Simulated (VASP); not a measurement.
# Ti2SnC (P6_3/mmc) in VASP: notebook

Runs on Ti2SnC. Level: PBEsol. Tasks: single point.

Everything below comes from runs of VASP 6.6.1. Logs are shortened: lines on timing, memory, paths and dates and some standing lists are left out, and cuts for length are marked.

## (1) The cell of the first run

Symmetry: P6_3/mmc, No. 194, hexagonal system. Conventional cell: a = 3.076 Å, b = 3.076 Å, c = 13.343 Å, α = 90.00°, β = 90.00°, γ = 120.00°. Ti (site symmetry 3m) has 3 C at 2.09 Å and 3 Ti at 2.84 Å and 3 Sn at 2.85 Å within 2.9 Å. Within 3.8 Å of Sn (site symmetry -6m2) lie 6 Ti at 2.85 Å and 6 Sn at 3.08 Å and 6 C at 3.78 Å. Within 2.8 Å of C (site symmetry -3m) lie 6 Ti at 2.09 Å.

## (2) Single point, PBEsol (13.67 Å³/atom)

Input file INCAR:

```
  ALGO = Normal
  EDIFF = 1E-6
  ENCUT = 520
  GGA = PS
  ISIF = 2
  ISMEAR = 0
  LASPH = T
  LCHARG = T
  LELF = T
  LREAL = F
  LVHAR = T
  LWAVE = F
  NBANDS = 52
  NELM = 100
  PREC = Accurate
  SIGMA = 0.1
```

Input file KPOINTS:

```
k-points
0
Gamma
  12 12 4
```

Input file POSCAR:

```
Ti2SnC
1.0
    3.0763889801      0.0000000000      0.0000000000
   -1.5381944900      2.6642310087      0.0000000000
    0.0000000000      0.0000000000     13.3427607537
Ti Sn C
4 2 2
Direct
    0.3333333333      0.6666666667      0.0828083000
    0.3333333333      0.6666666667      0.4171917000
    0.6666666667      0.3333333333      0.5828083000
    0.6666666667      0.3333333333      0.9171917000
    0.3333333333      0.6666666667      0.7500000000
    0.6666666667      0.3333333333      0.2500000000
    0.0000000000      0.0000000000      0.0000000000
    0.0000000000      0.0000000000      0.5000000000
```

Potentials or basis: VASP PAW PBE potentials, release 64 (Ti_sv, Sn_d, C).

On the command line:

```bash
$ cat potpaw_PBE.64/Ti_sv/POTCAR potpaw_PBE.64/Sn_d/POTCAR potpaw_PBE.64/C/POTCAR > POTCAR
$ mpirun -np 1 vasp_std > vasp.out
```

OUTCAR:

```text
EDIFF = 1E-6
   ENCUT = 520
   GGA = PS
   ISIF = 2
   ISMEAR = 0
   LASPH = T
   LREAL = F
   NELM = 100
   PREC = Accurate

 ion  position               nearest neighbor table
   1  0.333  0.667  0.083-   7 2.09   7 2.09   7 2.09   4 2.84   4 2.84   4 2.84   6 2.85   6 2.85
                             6 2.85
   2  0.333  0.667  0.417-   8 2.09   8 2.09   8 2.09   3 2.84   3 2.84   3 2.84   6 2.85   6 2.85
                             6 2.85
   3  0.667  0.333  0.583-   8 2.09   8 2.09   8 2.09   2 2.84   2 2.84   2 2.84   5 2.85   5 2.85
                             5 2.85
   4  0.667  0.333  0.917-   7 2.09   7 2.09   7 2.09   1 2.84   1 2.84   1 2.84   5 2.85   5 2.85
                             5 2.85
   5  0.333  0.667  0.750-   3 2.85   4 2.85   3 2.85   4 2.85   3 2.85   4 2.85
   6  0.667  0.333  0.250-   1 2.85   2 2.85   1 2.85   2 2.85   1 2.85   2 2.85
   7  0.000  0.000  0.000-   4 2.09   1 2.09   4 2.09   1 2.09   4 2.09   1 2.09
   8  0.000  0.000  0.500-   3 2.09   2 2.09   3 2.09   2 2.09   3 2.09   2 2.09

  LATTYP: Found a hexagonal cell.
 ALAT       =     3.0763889801
 C/A-ratio  =     4.3371500938

  Lattice vectors:

 A1 = (   3.0763889801,   0.0000000000,   0.0000000000)
 A2 = (  -1.5381944900,   2.6642310087,   0.0000000000)
 A3 = (   0.0000000000,   0.0000000000,  13.3427607537)

Analysis of symmetry for initial positions (statically):
=====================================================================
 Subroutine PRICEL returns:
 Original cell was already a primitive cell.

 Routine SETGRP: Setting up the symmetry group for a
 hexagonal supercell.

 Subroutine GETGRP returns: Found 24 space group operations
 (whereof 12 operations were pure point group operations)
 out of a pool of 24 trial point group operations.

The static configuration has the point symmetry D_3d.
 The point group associated with its full space group is D_6h.

Analysis of symmetry for dynamics (positions and initial velocities):
=====================================================================
 Subroutine PRICEL returns:
 Original cell was already a primitive cell.

 Routine SETGRP: Setting up the symmetry group for a
 hexagonal supercell.

 Subroutine GETGRP returns: Found 24 space group operations
 (whereof 12 operations were pure point group operations)
 out of a pool of 24 trial point group operations.

The dynamic configuration has the point symmetry D_3d.
 The point group associated with its full space group is D_6h.

 Subroutine INISYM returns: Found 24 space group operations
 (whereof 12 operations are pure point group operations),
 and found     1 'primitive' translations

----------------------------------------------------------------------------------------

                                     Primitive cell

  volume of cell :     109.3601

  direct lattice vectors                    reciprocal lattice vectors
     3.076388980  0.000000000  0.000000000     0.325056424  0.187671414  0.000000000
    -1.538194490  2.664231009  0.000000000     0.000000000  0.375342828  0.000000000
     0.000000000  0.000000000 13.342760754     0.000000000  0.000000000  0.074947008

  length of vectors
     3.076388980  3.076388980 13.342760754     0.375342828  0.375342828  0.074947008

  position of ions in fractional coordinates (direct lattice)
     0.333333333  0.666666667  0.082808300
     0.333333333  0.666666667  0.417191700
     0.666666667  0.333333333  0.582808300
     0.666666667  0.333333333  0.917191700
     0.333333333  0.666666667  0.750000000
     0.666666667  0.333333333  0.250000000
     0.000000000  0.000000000  0.000000000
     0.000000000  0.000000000  0.500000000

  ion indices of the primitive-cell ions
   primitive index   ion index
                 1           1
                 2           2
                 3           3
                 4           4
                 5           5
                 6           6
                 7           7
                 8           8

----------------------------------------------------------------------------------------

 KPOINTS: k-points

Automatic generation of k-mesh.
 Grid dimensions read from file:
 generate k-points for:   12   12    4

 Generating k-lattice:

  Cartesian coordinates                     Fractional coordinates (reciprocal lattice)
     0.027088035  0.015639284  0.000000000     0.083333333  0.000000000  0.000000000
     0.000000000  0.031278569  0.000000000     0.000000000  0.083333333  0.000000000
     0.000000000  0.000000000  0.018736752     0.000000000  0.000000000  0.250000000

  Length of vectors
     0.031278569  0.031278569  0.018736752

  Shift w.r.t. Gamma in fractional coordinates (k-lattice)
     0.000000000  0.000000000  0.000000000

 Subroutine IBZKPT returns following result:
 ===========================================

 Found     57 irreducible k-points:

 Following reciprocal coordinates:
            Coordinates               Weight
  0.000000  0.000000  0.000000      1.000000
  0.083333 -0.000000  0.000000      6.000000
  0.166667 -0.000000  0.000000      6.000000
  0.250000  0.000000  0.000000      6.000000
  0.333333  0.000000  0.000000      6.000000
  0.416667  0.000000  0.000000      6.000000
[... 16 lines left out ...]
  0.250000  0.000000  0.250000     12.000000
  0.333333  0.000000  0.250000     12.000000
 [... further k-points ...]
   k-points           NKPTS =     57   k-points in BZ     NKDIM =     57   number of bands    NBANDS=     52
   number of dos      NEDOS =    301   number of ions     NIONS =      8
   total plane-waves  NPLWV =  57600
   dimension x,y,z NGX =    24 NGY =   24 NGZ =  100
   dimension x,y,z NGXF=    48 NGYF=   48 NGZF=  200
   ions per type =               4   2   2
   NGX,Y,Z   is equivalent  to a cutoff of  12.97, 12.97, 12.46 a.u.
   NGXF,Y,Z  is equivalent  to a cutoff of  25.94, 25.94, 24.92 a.u.
 SYSTEM =  unknown system
   PREC   = accura    normal or accurate (medium, high low for compatibility)
   ISTART =      0    job   : 0-new  1-cont  2-samecut
   ICHARG =      2    charge: 1-file 2-atom 10-const
   ISPIN  =      1    spin polarized calculation?
   LNONCOLLINEAR =      F non collinear calculations
   LSORBIT =      F    spin-orbit coupling
   LASPH  =      T    aspherical Exc in radial PAW
   ENCUT  =  520.0 eV  38.22 Ry    6.18 a.u.   5.72  5.72 24.81*2*pi/ulx,y,z
   NELM   =    100;   NELMIN=  2; NELMDL= -5     # of ELM steps
   EDIFF  = 0.1E-05   stopping-criterion for ELM
   LREAL  =      F    real-space projection
   EDIFFG = 0.1E-04   stopping-criterion for IOM
   NSW    =      0    number of steps for IOM
   IBRION =     -1    ionic relax: 0-MD 1-quasi-New 2-CG
   NFREE  =      0    steps in history (QN), initial steepest desc. (CG)
   ISIF   =      2    stress and relaxation
   ISYM   =      2    0-nonsym 1-usesym 2-fastsym
   POTIM  = 0.5000    time-step for ionic-motion
   TEBEG  =    0.0;   TEEND  =   0.0 temperature during run
   PSTRESS=    0.0 pullay stress
   NELECT =      84.0000    total number of electrons
   NUPDOWN=      -1.0000    fix difference up-down
   EMIN   =  10.00;   EMAX   =-10.00  energy-range for DOS
   EFERMI =   0.00;   METHOD = LEGACY
   ISMEAR =     0;   SIGMA  =   0.10  broadening in eV -4-tet -1-fermi 0-gaus
   EFERMI_NEDOS =   21; number of points for ismear=-14 and -15
   IALGO  =     38    algorithm
   IMIX   =      4    mixing-type and parameters
     AMIX     =   0.40;   BMIX     =  1.00
     AMIX_MAG =   1.60;   BMIX_MAG =  1.00
  volume/ion in A,a.u.               =      13.67        92.25
  Fermi-wavevector in a.u.,A,eV,Ry     =   1.499276  2.833221 30.583573  2.247829
  Thomas-Fermi vector in A             =   2.610927
   LORBIT       =      0    0 simple, 1 ext, 2 COOP (PROOUT), +10 PAW based schemes
   GGA     = PS    functional components
   LHFCALC =     F    Hartree Fock is set to
   AEXX    =    0.0000 exact exchange contribution
   IVDW    =     0    specifies the selected vdW correction
   LEPSILON=     F    determine dielectric tensor
   LRPA    =     F    only Hartree local field effects (RPA)
 non-spin polarized calculation
 Gauss-broadening in eV      SIGMA  =   0.10
  energy-cutoff  :      520.00
  volume of cell :      109.36
 maximum number of plane-waves:      2980
 NGX is ok and might be reduce to    24
   NGX = 11   NGY = 11   NGZ = 49

 number of electron      83.9999986 magnetization

 Free energy of the ion-electron system (eV)
  ---------------------------------------------------
  ext. energy  EPLUGINS =         0.00000000
  ---------------------------------------------------
  free energy    TOTEN  =       -67.43721042 eV

  energy without entropy =      -67.41804561  energy(sigma->0) =      -67.42762801

 E-fermi :  10.8143     XC(G=0): -12.4487

 val. band max:       10.8116399012   @ k =   0.1667   0.0833   0.2500
 cond. band min:      10.8301512643   @ k =   0.1667   0.0833   0.0000
 fundamental gap:      0.0185113631
 Fermi energy:        10.8143149751

 k-point     1 :       0.0000    0.0000    0.0000
  band No.  band energies     occupation
      1     -45.7459      2.00000
      2     -45.7457      2.00000
      3     -45.6537      2.00000
      4     -45.6535      2.00000
      5     -22.4455      2.00000
      6     -22.4394      2.00000
[... 44 lines left out ...]
     51      13.1845      0.00000
     52      13.1845      0.00000

 k-point     2 :       0.0833   -0.0000    0.0000
  band No.  band energies     occupation
      1     -45.7414      2.00000
      2     -45.7412      2.00000
      3     -45.6519      2.00000
      4     -45.6517      2.00000
      5     -22.4378      2.00000
      6     -22.4322      2.00000
[... 44 lines left out ...]
     51      13.2451      0.00000
     52      13.2551      0.00000

 k-point     3 :       0.1667   -0.0000    0.0000
  band No.  band energies     occupation
      1     -45.7287      2.00000
      2     -45.7286      2.00000
      3     -45.6473      2.00000
      4     -45.6472      2.00000
      5     -22.4174      2.00000
      6     -22.4132      2.00000
[... 44 lines left out ...]
     51      13.3464      0.00000
     52      13.4683      0.00000
[... 1046 lines left out ...]
 k-point    23 :       0.2500    0.0000    0.2500
  band No.  band energies     occupation
      1     -45.7106      2.00000
      2     -45.7106      2.00000
      3     -45.6418      2.00000
      4     -45.6417      2.00000
      5     -22.3922      2.00000
      6     -22.3906      2.00000
[... 44 lines left out ...]
     51      13.3747      0.00000
     52      13.6639      0.00000

 k-point    24 :       0.3333    0.0000    0.2500
  band No.  band energies     occupation
      1     -45.6910      2.00000
      2     -45.6910      2.00000
      3     -45.6377      2.00000
      4     -45.6377      2.00000
      5     -22.3762      2.00000
      6     -22.3756      2.00000
[... 44 lines left out ...]
     51      13.2545      0.00000
     52      13.3771      0.00000

 [... further k-points ...]
[... 5 lines left out ...]
  --------------------------------------------------------------------------------------
  -------------------------------------------------------------------------------------
  Total        7.2452763      7.2452763      7.2790106      0.0000000      0.0000000      0.0000000
  in kB      106.1467514    106.1467514    106.6409763      0.0000000      0.0000000      0.0000000
  external PRESSURE =     106.3114930 kB  Pullay stress =       0.0000000 kB

 VOLUME and BASIS-vectors are now :
 -----------------------------------------------------------------------------
  energy-cutoff  :      520.00
  volume of cell :      109.36
      direct lattice vectors                 reciprocal lattice vectors
     3.076388980  0.000000000  0.000000000     0.325056424  0.187671414  0.000000000
    -1.538194490  2.664231009  0.000000000     0.000000000  0.375342828  0.000000000
     0.000000000  0.000000000 13.342760754     0.000000000  0.000000000  0.074947008

 POSITION                                       TOTAL-FORCE (eV/Angst)
 -----------------------------------------------------------------------------------
     -0.00000      1.77615      1.10489        -0.000000     -0.000000      0.015124
     -0.00000      1.77615      5.56649        -0.000000      0.000000     -0.015124
      1.53819      0.88808      7.77627        -0.000000      0.000000      0.015124
      1.53819      0.88808     12.23787         0.000000      0.000000     -0.015124
     -0.00000      1.77615     10.00707         0.000000     -0.000000      0.000000
      1.53819      0.88808      3.33569        -0.000000      0.000000      0.000000
      0.00000      0.00000      0.00000         0.000000      0.000000      0.000000
      0.00000      0.00000      6.67138         0.000000      0.000000      0.000000
 -----------------------------------------------------------------------------------
    total drift:                                0.000000     -0.000000      0.000000

  FREE ENERGIE OF THE ION-ELECTRON SYSTEM (eV)
  ---------------------------------------------------
  free  energy   TOTEN  =       -67.4372104155 eV

  energy  without entropy=      -67.4180456126  energy(sigma->0) =      -67.42762801
```

Wall time 11 min (1 thread of Intel Xeon 8259CL, shared host); peak memory 0.37 GiB.

Results:

```
Free energy            : -67.4372 eV
Pressure               : 10.6 GPa
Largest force          : 0.015 eV/Å
Band gap on the k mesh : zero (bands 42 and 43 overlap by 1.22 eV)
```

Forces on the atoms (eV/Å):
```
Ti   0.000  0.000  0.015
Ti   0.000  0.000 -0.015
Ti   0.000  0.000  0.015
Ti   0.000  0.000 -0.015
Sn   0.000  0.000  0.000
Sn   0.000  0.000  0.000
C    0.000  0.000  0.000
C    0.000  0.000  0.000
```

Caveat: the cell stands under pressure; the PAW data sets were made with another functional, which shifts forces and pressure a little; spin-orbit coupling is left out, which moves the levels of the heavy elements.

## (3) Single point, PBEsol (14.11 Å³/atom)

This run uses another cell than the first one, of 14.11 Å³/atom.

Input file INCAR:

```
PREC = Accurate
ENCUT = 520
EDIFF = 1E-6
ISMEAR = 0
SIGMA = 0.1
LREAL = False
LASPH = True
NELM = 80
ALGO = Normal
ISIF = 2
LWAVE = False
LCHARG = False
GGA = PS
NBANDS = 52
```

Input file KPOINTS:

```
Automatic mesh
0
Gamma
  12 12 4
```

Input file POSCAR:

```
Ti2SnC
1.0
    3.1083878630      0.0000000000      0.0000000000
   -1.5541939315      2.6919428542      0.0000000000
    0.0000000000      0.0000000000     13.4865747694
Ti Sn C
4 2 2
Direct
    0.3333333333      0.6666666667      0.0819687975
    0.3333333333      0.6666666667      0.4180312025
    0.6666666667      0.3333333333      0.5819687975
    0.6666666667      0.3333333333      0.9180312025
    0.3333333333      0.6666666667      0.7500000000
    0.6666666667      0.3333333333      0.2500000000
    0.0000000000      0.0000000000      0.0000000000
    0.0000000000      0.0000000000      0.5000000000
```

Potentials or basis: VASP PAW PBE potentials, release 64 (Ti_sv, Sn_d, C).

On the command line:

```bash
$ cat potpaw_PBE.64/Ti_sv/POTCAR potpaw_PBE.64/Sn_d/POTCAR potpaw_PBE.64/C/POTCAR > POTCAR
$ mpirun -np 1 vasp_std > vasp.out
```

Wall time 12 min (1 thread of Intel Xeon 8259CL, shared host); peak memory 0.38 GiB.

The run converged. Its results:

```
Free energy            : -67.6063 eV
Pressure               : 4.9 GPa
Largest force          : 0.019 eV/Å
Band gap on the k mesh : zero (bands 42 and 43 overlap by 1.19 eV)
```

Forces in eV/Å, atoms in the order of the input:
```
Ti   0.000  0.000  0.019
Ti   0.000  0.000 -0.019
Ti   0.000  0.000  0.019
Ti   0.000  0.000 -0.019
Sn   0.000  0.000  0.000
Sn   0.000  0.000  0.000
C    0.000  0.000  0.000
C    0.000  0.000  0.000
```

Levels at points of the mesh, in eV from the Fermi level:
```
           k point  band 40  band 41  band 42  band 43  band 44  band 45
(0.00, 0.00, 0.00)     0.37     0.37     0.38     0.38     0.47     1.29
(0.50, 0.00, 0.00)    -2.08    -1.68    -1.67     1.19     1.28     1.64
(0.00, 0.00, 0.50)     0.38     0.38     0.38     0.39     0.39     1.36
(0.50, 0.00, 0.50)    -2.12    -1.68    -1.68     1.43     1.43     1.53
```

Caveat: the cell stands under pressure; the PAW data sets were made with another functional, which shifts forces and pressure a little; spin-orbit coupling is left out, which moves the levels of the heavy elements.

[end of part 1 of 2]

The gap in the log of VASP goes by the Fermi energy; the results here count the filled bands.